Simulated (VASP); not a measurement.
# Al16N15 (a cell with a defect) in VASP: settings compared, part 2 of 2

VASP 6.6.1.

**4. Single point, PBE**

The input, INCAR:

```
SYSTEM = Al16N15
  PREC = Accurate
  ENCUT = 520
  EDIFF = 1E-6
  ISMEAR = -1
  SIGMA = 0.01
  LREAL = Auto
  LASPH = .TRUE.
  NELM = 120
  ALGO = Normal
  ISIF = 2
  LWAVE = .FALSE.
  LCHARG = .FALSE.
  GGA = PE
  NELECT = 120.0
  NBANDS = 82
  GGA_COMPAT = .FALSE.
```

The input, KPOINTS:

```
Automatic mesh
0
Gamma
  1 1 1
  0.25 0.25 0.25
```

The input, POSCAR:

```
Al16N15
1.0
    6.2604124029      0.0000000578      0.0000000000
   -3.1302062515      5.4216761502      0.0000000000
    0.0000000000      0.0000000000     10.0361163407
Al N
16 15
Direct
    0.3317796070      0.1674159770      0.2461294823
    0.1664770641      0.3327170470      0.5039602391
    0.3302223926      0.1694050809      0.7535026159
    0.1660954821      0.3331218056      1.0012732819
    0.3321040852      0.6633444083      0.2460805753
    0.2090002510      0.8547466864      0.5095990050
    0.3296203848      0.6585032950      0.7533168286
    0.1778901114      0.8396159227      0.9973424044
    0.8361064918      0.1672883599      0.2461610798
    0.6445582696      0.2902518865      0.5095014389
    0.8406215152      0.1696482789      0.7531810126
    0.6601286608      0.3217918118      0.9970583524
    0.8337342706      0.6659740424      0.1898065165
    0.6456682440      0.8532861814      0.5105335046
    0.8334841939      0.6654830397      0.7581689066
    0.6612873363      0.8384984913      0.9969892417
    0.3312573113      0.1677267723      0.4391285794
    0.1675017673      0.3317980769      0.1909821556
    0.3309849412      0.1685315780      0.9395804418
    0.1679576400      0.3313623227      0.6894050476
    0.3306788731      0.6644745813      0.4391787973
    0.1724013790      0.8343655482      0.1914388577
    0.3312067554      0.6666235626      0.9393703421
    0.1635516975      0.8293078982      0.6898317680
    0.8346005729      0.1682644968      0.4392373756
    0.6649376857      0.3270377422      0.1915383732
    0.8329152816      0.1681453711      0.9391071502
    0.6701157197      0.3355335879      0.6896858341
    0.6658473981      0.8338941996      0.1911247285
    0.8321569977      0.6674285221      0.9508671537
    0.6698915119      0.8285209744      0.6903900098
```

The run is started by

```sh
cat potpaw_PBE.64/Al/POTCAR potpaw_PBE.64/N/POTCAR > POTCAR
mpirun -np 1 vasp_std > vasp.out
```

It took 11 min on 1 thread of Intel Xeon Platinum 8175M at 2.50GHz (Skylake/Cascade Lake), shared host; peak memory 0.46 GiB.

The run converged. Its results:

- Free energy: -248.8884 eV
- Largest force: 0.284 eV/Å

Forces on the atoms (eV/Å):
```
Al   0.116 -0.056 -0.002
Al  -0.102  0.056  0.013
Al   0.087 -0.075 -0.007
Al  -0.150  0.107 -0.005
Al   0.135 -0.066  0.001
Al  -0.048 -0.039  0.072
Al   0.061 -0.054  0.017
Al  -0.104  0.017 -0.026
Al   0.103 -0.070  0.002
Al  -0.006  0.049  0.051
Al   0.113 -0.059  0.001
Al  -0.080  0.076  0.029
Al   0.170 -0.134  0.003
Al  -0.112  0.063 -0.100
Al   0.139 -0.057  0.003
Al  -0.164  0.068 -0.027
N    0.045 -0.011 -0.042
N   -0.168  0.100  0.005
N    0.194 -0.104 -0.027
N   -0.162  0.085 -0.015
N    0.213 -0.032  0.000
N   -0.183  0.059 -0.033
N    0.206 -0.110  0.012
N   -0.138  0.086  0.021
N    0.142 -0.162  0.003
N   -0.125  0.143 -0.053
N    0.180 -0.106  0.037
N   -0.165  0.089  0.035
N   -0.239  0.121  0.094
N    0.171 -0.098  0.001
N   -0.129  0.114 -0.064
```

Levels at points of the mesh, in eV from the Fermi level:
```tsv
k point	band 57	band 58	band 59	band 60	band 61	band 62	band 63	band 64
(0.25, 0.25, 0.25)	-0.56	-0.46	-0.38	-0.28	1.45	3.82	4.37	4.65
```

Caveat: the k points lie up to 1.16 Å⁻¹ apart; the cell carries a net charge on a neutralising background, which shifts energy and pressure; the cell is charged against a uniform background, so pressure and absolute levels hang on convention.

**5. Single point, r2SCAN**

The input, POSCAR:

```
Al16N15
1.0
    6.2604124029      0.0000000578      0.0000000000
   -3.1302062515      5.4216761502      0.0000000000
    0.0000000000      0.0000000000     10.0361163407
Al N
16 15
Direct
    0.3319674699      0.1665638338      0.2512930326
    0.1679767786      0.3311048480      0.5024913210
    0.3322697797      0.1671219354      0.7509562874
    0.1658047641      0.3332575701      1.0001332448
    0.3323332675      0.6636048978      0.2495549813
    0.1721902799      0.8358426413      0.5007085620
    0.3309621122      0.6648585826      0.7512283405
    0.1659467955      0.8339881926      1.0003834609
    0.8355086203      0.1670855388      0.2496574593
    0.6625544283      0.3259686602      0.5010117622
    0.8340804987      0.1675102996      0.7512386669
    0.6650541760      0.3329612085      1.0004621661
    0.8326183076      0.6663401261      0.2423848357
    0.6631636555      0.8352712031      0.5021869003
    0.8326975871      0.6666392185      0.7516383172
    0.6652583884      0.8339267578      0.9997209632
    0.3338418860      0.1649089709      0.4411246996
    0.1678184273      0.3312671397      0.1903999765
    0.3316108276      0.1674863215      0.9407233620
    0.1671382533      0.3318582487      0.6908141882
    0.3312237281      0.6638713077      0.4397736265
    0.1672440104      0.8315261332      0.1936961934
    0.3309789008      0.6685832960      0.9409476032
    0.1653276225      0.8316997501      0.6884488784
    0.8348885255      0.1676308624      0.4399243501
    0.6664704961      0.3312943532      0.1936291507
    0.8306068166      0.1682054538      0.9409212249
    0.6683692059      0.3343694466      0.6886227692
    0.6677169638      0.8326195738      0.1919943132
    0.8311418823      0.6678512651      0.9417462982
    0.6667872179      0.8309609715      0.6897093162
```

The input, INCAR.step1:

```
SYSTEM = Al16N15
PREC     = Accurate       ! precision mode
ENCUT    = 580            ! plane-wave cutoff, eV
ISMEAR   = -1             ! smearing method
SIGMA    = 0.01           ! smearing width, eV
LREAL    = Auto         
LASPH    = .TRUE.         ! aspherical terms in the spheres
NELM     = 120            ! most SCF steps
NBANDS   = 82             ! bands
NELECT   = 122.0        
GGA      = PE             ! functional
ALGO     = Normal         ! electronic algorithm
EDIFF    = 1E-5           ! SCF threshold, eV
LWAVE    = .TRUE.         ! write WAVECAR
LCHARG   = .FALSE.        ! write CHGCAR
GGA_COMPAT= .FALSE.
```

The input, INCAR.step2:

```
SYSTEM = Al16N15
PREC     = Accurate       ! precision mode
ENCUT    = 580            ! plane-wave cutoff, eV
EDIFF    = 1E-6           ! SCF threshold, eV
ISMEAR   = -1             ! smearing method
SIGMA    = 0.01           ! smearing width, eV
LREAL    = Auto         
LASPH    = .TRUE.         ! aspherical terms in the spheres
NELM     = 120            ! most SCF steps
ALGO     = Normal         ! electronic algorithm
ISIF     = 2              ! what is computed and relaxed
LWAVE    = .FALSE.        ! write WAVECAR
LCHARG   = .FALSE.        ! write CHGCAR
METAGGA  = R2SCAN         ! meta-GGA
LMIXTAU  = .TRUE.       
NBANDS   = 82             ! bands
NELECT   = 122.0        
ISTART   = 1            
GGA_COMPAT= .FALSE.
```

KPOINTS is that of step 4.

Potentials or basis: VASP PAW PBE potentials, release 64 (Al, N).

The run is started by

```sh
cat potpaw_PBE.64/Al/POTCAR potpaw_PBE.64/N/POTCAR > POTCAR
cp INCAR.step1 INCAR
mpirun -np 1 vasp_std > vasp.out
cp INCAR.step2 INCAR
mpirun -np 1 vasp_std > vasp.out
```

OUTCAR:

```text
SYSTEM = Al16N15
   PREC = Accurate
   ENCUT = 580
   EDIFF = 1E-6
   ISMEAR = -1
   LREAL = Auto
   LASPH = .TRUE.
   NELM = 120
   ISIF = 2
   METAGGA = R2SCAN
   NELECT = 122.0
   ISTART = 1

 ion  position               nearest neighbor table
   1  0.332  0.167  0.251-  18 1.88  26 1.90  17 1.91  22 1.91   6 3.08  10 3.08   2 3.09   8 3.10
                            12 3.10   4 3.10   9 3.11   5 3.11  13 3.13  13 3.13   5 3.15   9 3.15
   2  0.168  0.331  0.502-  20 1.89  17 1.90  21 1.91  25 1.91   3 3.06   7 3.08  11 3.08   1 3.09
                            10 3.11   9 3.11   5 3.11   6 3.11  14 3.13  14 3.13   6 3.15  10 3.15
   3  0.332  0.167  0.751-  20 1.89  19 1.90  24 1.92  28 1.93   2 3.06  10 3.08   4 3.08  12 3.09
                             8 3.09   6 3.09  11 3.12   7 3.12  15 3.13  15 3.13   7 3.14  11 3.14
   4  0.166  0.333  0.000-  19 1.89  18 1.91  27 1.91  23 1.91   7 3.08   5 3.08  11 3.08   9 3.08
                             3 3.08   1 3.10   8 3.13  12 3.13  16 3.13  16 3.13  12 3.13   8 3.13
   5  0.332  0.664  0.250-  22 1.89  18 1.90  29 1.91  21 1.91   4 3.08  16 3.09   8 3.10   6 3.10
                            14 3.11   9 3.11   1 3.11   2 3.11  13 3.12  13 3.14   1 3.15   9 3.15
   6  0.172  0.836  0.501-  17 1.88  24 1.88  21 1.90  10 3.07  14 3.08   1 3.08   7 3.09   3 3.09
                             5 3.10   2 3.11  15 3.12   2 3.15  13 3.18  14 3.18  10 3.19
   7  0.331  0.665  0.751-  23 1.90  20 1.90  24 1.91  31 1.92   4 3.08  14 3.08  16 3.08   2 3.08
                             6 3.09   8 3.09  11 3.11   3 3.12  15 3.12  15 3.14   3 3.14  11 3.15
   8  0.166  0.834  0.000-  23 1.89  19 1.90  30 1.91  22 1.94  13 3.03  15 3.08   3 3.09   7 3.09
                             5 3.10   1 3.10  12 3.12   4 3.13  16 3.13  16 3.13   4 3.13  12 3.14
   9  0.836  0.167  0.250-  26 1.89  18 1.90  29 1.90  25 1.91   4 3.08  16 3.09  12 3.10  10 3.10
[... 16 lines left out ...]
  18  0.168  0.331  0.190-   1 1.88   5 1.90   9 1.90   4 1.91
  19  0.332  0.167  0.941-   4 1.89   3 1.90  12 1.90   8 1.90
  20  0.167  0.332  0.691-   3 1.89   2 1.89   7 1.90  11 1.90
  21  0.331  0.664  0.440-   6 1.90  14 1.91   5 1.91   2 1.91
  22  0.167  0.832  0.194-  13 1.88   5 1.89   1 1.91   8 1.94
  23  0.331  0.669  0.941-   8 1.89   7 1.90  16 1.91   4 1.91
  24  0.165  0.832  0.688-   6 1.88   7 1.91  15 1.91   3 1.92
  25  0.835  0.168  0.440-  10 1.90  14 1.91   9 1.91   2 1.91
  26  0.666  0.331  0.194-  13 1.88   9 1.89   1 1.90  12 1.94
  27  0.831  0.168  0.941-  12 1.89  11 1.90  16 1.91   4 1.91
  28  0.668  0.334  0.689-  10 1.88  15 1.91  11 1.91   3 1.93
  29  0.668  0.833  0.192-  13 1.87   9 1.90   5 1.91  16 1.93
[... 215 lines left out ...]

 number of electron     121.9999994 magnetization

 Free energy of the ion-electron system (eV)
  ---------------------------------------------------
  ext. energy  EPLUGINS =         0.00000000
  ---------------------------------------------------
  free energy    TOTEN  =      -303.31525135 eV

  energy without entropy =     -303.31525135  energy(sigma->0) =     -303.31525135

 E-fermi :   6.3211     XC(G=0): -11.1742

 val. band max:        6.0103010804   @ k =  -0.2500   0.5000   0.2500
 cond. band min:       9.4221772919   @ k =  -0.2500  -0.2500   0.2500
 fundamental gap:      3.4118762115
 Fermi energy:         6.3211469342

 k-point     1 :       0.2500    0.2500    0.2500
  band No.  band energies     occupation
      1      -9.6687      2.00000
      2      -9.2954      2.00000
      3      -9.1025      2.00000
      4      -8.9726      2.00000
      5      -8.7526      2.00000
      6      -8.7302      2.00000
[... 445 lines left out ...]
     72      13.0602      0.00000
     73      13.2550      0.00000
 [bands above 73 left out]

------------------------ aborting loop because EDIFF is reached ----------------------------------------

  FORCE on cell =-STRESS in cart. coord.  units (eV):
  Direction    XX          YY          ZZ          XY          YZ          ZX
  --------------------------------------------------------------------------------------
  -------------------------------------------------------------------------------------
  Total      -22.9690914    -24.2555043    -17.6493737     -1.1212313     -0.0585745      0.1160362
  in kB     -108.0319446   -114.0824098    -83.0113879     -5.2735563     -0.2754973      0.5457601
  external PRESSURE =    -101.7085807 kB  Pullay stress =       0.0000000 kB

 VOLUME and BASIS-vectors are now :
 -----------------------------------------------------------------------------
  energy-cutoff  :      580.00
  volume of cell :      340.65
      direct lattice vectors                 reciprocal lattice vectors
     6.260412403  0.000000058  0.000000000     0.159733885  0.092222403  0.000000000
    -3.130206252  5.421676150  0.000000000    -0.000000002  0.184444804  0.000000000
     0.000000000  0.000000000 10.036116341     0.000000000  0.000000000  0.099640136

 POSITION                                       TOTAL-FORCE (eV/Angst)
 -----------------------------------------------------------------------------------
      1.55687      0.90306      2.52201         0.113578     -0.073470     -0.154027
      0.01518      1.79514      5.04306        -0.257968      0.129412      0.023117
      1.55702      0.90608      7.53668         0.111192     -0.048810      0.052768
     -0.00516      1.80681      0.00134        -0.108000      0.069584      0.000497
      0.00332      3.59785      2.50456         0.104811     -0.057662      0.048976
     -1.53838      4.53167      5.02517         0.247387     -0.110928      0.162494
[... 23 lines left out ...]
      3.11278      3.62087      9.45148         0.173937     -0.096253     -0.017162
      1.57328      4.50520      6.92200        -0.100910      0.123771     -0.084982
 -----------------------------------------------------------------------------------
    total drift:                                0.000380     -0.001509     -0.029856

  FREE ENERGIE OF THE ION-ELECTRON SYSTEM (eV)
  ---------------------------------------------------
  free  energy   TOTEN  =      -303.3152513479 eV

  energy  without entropy=     -303.3152513479  energy(sigma->0) =     -303.31525135
```

OUTCAR.step1:

```text
SYSTEM = Al16N15
   PREC = Accurate
   ENCUT = 580
   ISMEAR = -1
   LREAL = Auto
   LASPH = .TRUE.
   NELM = 120
[... 766 lines left out ...]
     -1.53838      4.53167      5.02517         0.070446     -0.205160      0.090654
[... 23 lines left out ...]
      3.11278      3.62087      9.45148         0.168367     -0.094123     -0.013202
      1.57328      4.50520      6.92200        -0.096971      0.118141     -0.053415
 -----------------------------------------------------------------------------------
    total drift:                                0.000498     -0.001277      0.012803

  FREE ENERGIE OF THE ION-ELECTRON SYSTEM (eV)
  ---------------------------------------------------
  free  energy   TOTEN  =      -235.6585326025 eV

  energy  without entropy=     -235.6585326025  energy(sigma->0) =     -235.65853260
```

Wall time 29 min (1 thread of Intel Xeon Platinum 8175M at 2.50GHz (Skylake/Cascade Lake), shared host); peak memory 0.57 GiB.

Results:

```yaml
Free_energy: -303.3153 eV
Largest_force: 0.323 eV/Å
```

Forces on the atoms (eV/Å):
```
Al   0.114 -0.073 -0.154
Al  -0.258  0.129  0.023
Al   0.111 -0.049  0.053
Al  -0.108  0.070  0.000
Al   0.105 -0.058  0.049
Al   0.247 -0.111  0.162
Al   0.100 -0.067  0.016
Al  -0.098  0.058  0.026
Al   0.093 -0.040  0.056
Al   0.234 -0.143  0.147
Al   0.101 -0.048  0.003
Al  -0.112  0.064  0.009
Al   0.142 -0.103 -0.193
Al  -0.266  0.174 -0.057
Al   0.109 -0.062  0.023
Al  -0.111  0.067 -0.020
N   -0.135  0.075 -0.140
N   -0.161  0.093  0.018
N    0.178 -0.107 -0.010
N   -0.152  0.081 -0.025
N    0.177  0.091  0.079
N   -0.180  0.103 -0.065
N    0.190 -0.104 -0.012
N   -0.144  0.043  0.007
N    0.021 -0.206  0.074
N   -0.114  0.147 -0.048
N    0.186 -0.129 -0.015
N   -0.158  0.043 -0.004
N   -0.186  0.032  0.100
N    0.174 -0.096 -0.017
N   -0.101  0.124 -0.085
```

Caveat: the k points lie up to 1.16 Å⁻¹ apart; the cell carries a net charge on a neutralising background, which shifts energy and pressure; the cell is charged against a uniform background, so pressure and absolute levels hang on convention; the PAW data sets were made with another functional, which shifts forces and pressure a little.
